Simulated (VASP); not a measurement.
# MgSi: convergence, relaxation of the atoms

MgSi, P1 (no. 1), 8 atoms in the cell. LDA, relaxation of the atoms; PAW potentials Si, Mg (LDA set). VASP 6.6.1.

Wanted: energy within 1 meV/atom; two shortest distances of each atom within 0.01 Å.

POSCAR:
```
MgSi
1.0
   -1.8314980000      3.6176690000      4.7911270000
    2.6132520000      0.0000000000      4.7911270000
    4.4447500000      3.6176690000      0.0000000000
Si Mg
4 4
Direct
    0.3594890000      0.4886600000      0.3984650000
    0.8736330000      0.9761920000      0.8859240000
    0.1438910000      0.0110390000      0.1094570000
    0.6328960000      0.5246680000      0.6098680000
    0.3078540000      0.3982110000      0.9312460000
    0.8001930000      0.9086140000      0.4427870000
    0.1834450000      0.0966650000      0.5538490000
    0.6985980000      0.5959520000      0.0684040000
```

The series start from Force threshold EDIFFG (eV/Å): -0.02; Electronic threshold EDIFF (eV): 1e-6; Relaxation method: conjugate gradient, POTIM 0.5; Mixing and least electronic steps: default. Each series keeps the choices made before it, and each single choice may use up half of a tolerance.

## Force threshold EDIFFG (eV/Å)

| Force threshold EDIFFG (eV/Å) | Energy less reference (meV/atom) | Two shortest distances of each atom, largest deviation (Å) | SCF iterations | Time (s) |
|---|---|---|---|---|
| -0.1 | 0.5 | 0.018 | 40 | 16 |
| -0.05 | 0.1 | 0.007 | 60 | 24 |
| -0.03 | 0.0 | 0.004 | 67 | 27 |
| -0.02 | 0.0 | 0.004 | 67 | 30 |
| -0.01 | 0.0 | 0.001 | 79 | 32 |
| -0.005 | 0.0 | 0.000 | 83 | 34 |
| -0.002 (reference) | 0.0 | 0.000 | 88 | 37 |

Chosen: -0.03, the loosest value from which every tighter one stays within half of the tolerance.

The chosen run and the next tighter one took the same steps, so the threshold itself isn't tested here.

## Electronic threshold EDIFF (eV)

| Electronic threshold EDIFF (eV) | Energy less reference (meV/atom) | Two shortest distances of each atom, largest deviation (Å) | SCF iterations | Time (s) |
|---|---|---|---|---|
| 0.001 | 0.0 | 0.001 | 37 | 18 |
| 0.0001 | 0.0 | 0.000 | 44 | 20 |
| 1e-5 | 0.0 | 0.000 | 56 | 25 |
| 1e-6 | 0.0 | 0.000 | 67 | 27 |
| 1e-7 (reference) | 0.0 | 0.000 | 81 | 33 |

Chosen: 0.001.

## Relaxation method

| Relaxation method | Energy less reference (meV/atom) | Two shortest distances of each atom, largest deviation (Å) | SCF iterations | Time (s) |
|---|---|---|---|---|
| conjugate gradient, POTIM 0.5 | 0.0 | 0.000 | 37 | 18 |
| conjugate gradient, POTIM 0.2 | 0.0 | 0.000 | 39 | 20 |
| conjugate gradient, POTIM 1.0 | 0.0 | 0.002 | 38 | 18 |
| quasi-Newton, POTIM 0.5 | 0.0 | 0.003 | 28 | 14 |
| quasi-Newton, POTIM 0.3, 10 steps kept | 0.1 | 0.004 | 29 | 14 |
| quasi-Newton, POTIM 0.5, at least 5 electronic steps | 0.0 | 0.003 | 50 | 18 |
| damped dynamics, POTIM 0.2, SMASS 0.4 | 0.0 | 0.003 | 41 | 21 |
| damped dynamics, POTIM 0.4, SMASS 0.8 | 0.1 | 0.004 | 31 | 15 |
| velocity quench, POTIM 0.1 | 0.1 | 0.004 | 32 | 15 |

Chosen: quasi-Newton, POTIM 0.5; it saves 3.7 s of 18.

## Mixing and least electronic steps

| Mixing and least electronic steps | Energy less reference (meV/atom) | Two shortest distances of each atom, largest deviation (Å) | SCF iterations | Time (s) |
|---|---|---|---|---|
| default | 0.0 | 0.000 | 28 | 14 |
| MAXMIX 40 | 0.0 | 0.001 | 28 | 13 |
| NELMIN 4 | 0.0 | 0.001 | 42 | 16 |
| NELMIN 4, MAXMIX 40 | 0.0 | 0.001 | 42 | 16 |
| ALGO Fast | 0.0 | 0.001 | 29 | 13 |

Chosen: default; no other choice that stays within half of the tolerance saves 30 % of the time.

## All choices together

| Input | Energy less reference (meV/atom) | Two shortest distances of each atom, largest deviation (Å) | Time (s) |
|---|---|---|---|
| program defaults (naive) | 0.1 | 0.008 | 21 |
| chosen settings | 0.1 | 0.004 | 14 |
| reference settings throughout | 0.0 | 0.000 | 43 |

The tolerance is met.

## The input

INCAR:
```
SYSTEM = MgSi
PREC = Normal
ENCUT = 300
EDIFF = 0.001
ISMEAR = 1
SIGMA = 0.1
LREAL = .FALSE.
LASPH = .TRUE.
NELM = 100
ALGO = Normal
LWAVE = .FALSE.
LCHARG = .FALSE.
GGA = CA
IBRION = 1
NSW = 150
ISIF = 2
EDIFFG = -0.03
POTIM = 0.5
KPAR = 4
```

KPOINTS:
```
k-points
0
Gamma
  4 5 4
```

Commands:
```
cat potpaw_LDA.64/Si/POTCAR potpaw_LDA.64/Mg/POTCAR > POTCAR
mpirun -np 4 vasp_std > vasp.out
```

The naive input happens to agree within the tolerance here, in 21 s.

Limits: the start was distorted on purpose (atoms moved at random), so the space group given is the start's and not the crystal's.

The chosen input took VASP 6.6.1 14 s on 4 cores (Intel Xeon Platinum 8488C (Sapphire Rapids)), a shared host.

## An input that fails: ionic step far too long

VASP's message: internal error in: us.F  at line: 1398 internal ERROR SETYLM_AUG: 32 -46 27 27 31 1 -47 If you are not a developer, you should not encounter this problem. Please submit a bug report.

Changes against the starting input:
```
- NELM = 100
- IBRION = 2
- NSW = 150
- POTIM = 0.5
+ NELM = 60
+ IBRION = 3
+ NSW = 30
+ POTIM = 5.0
+ SMASS = 0.4
```
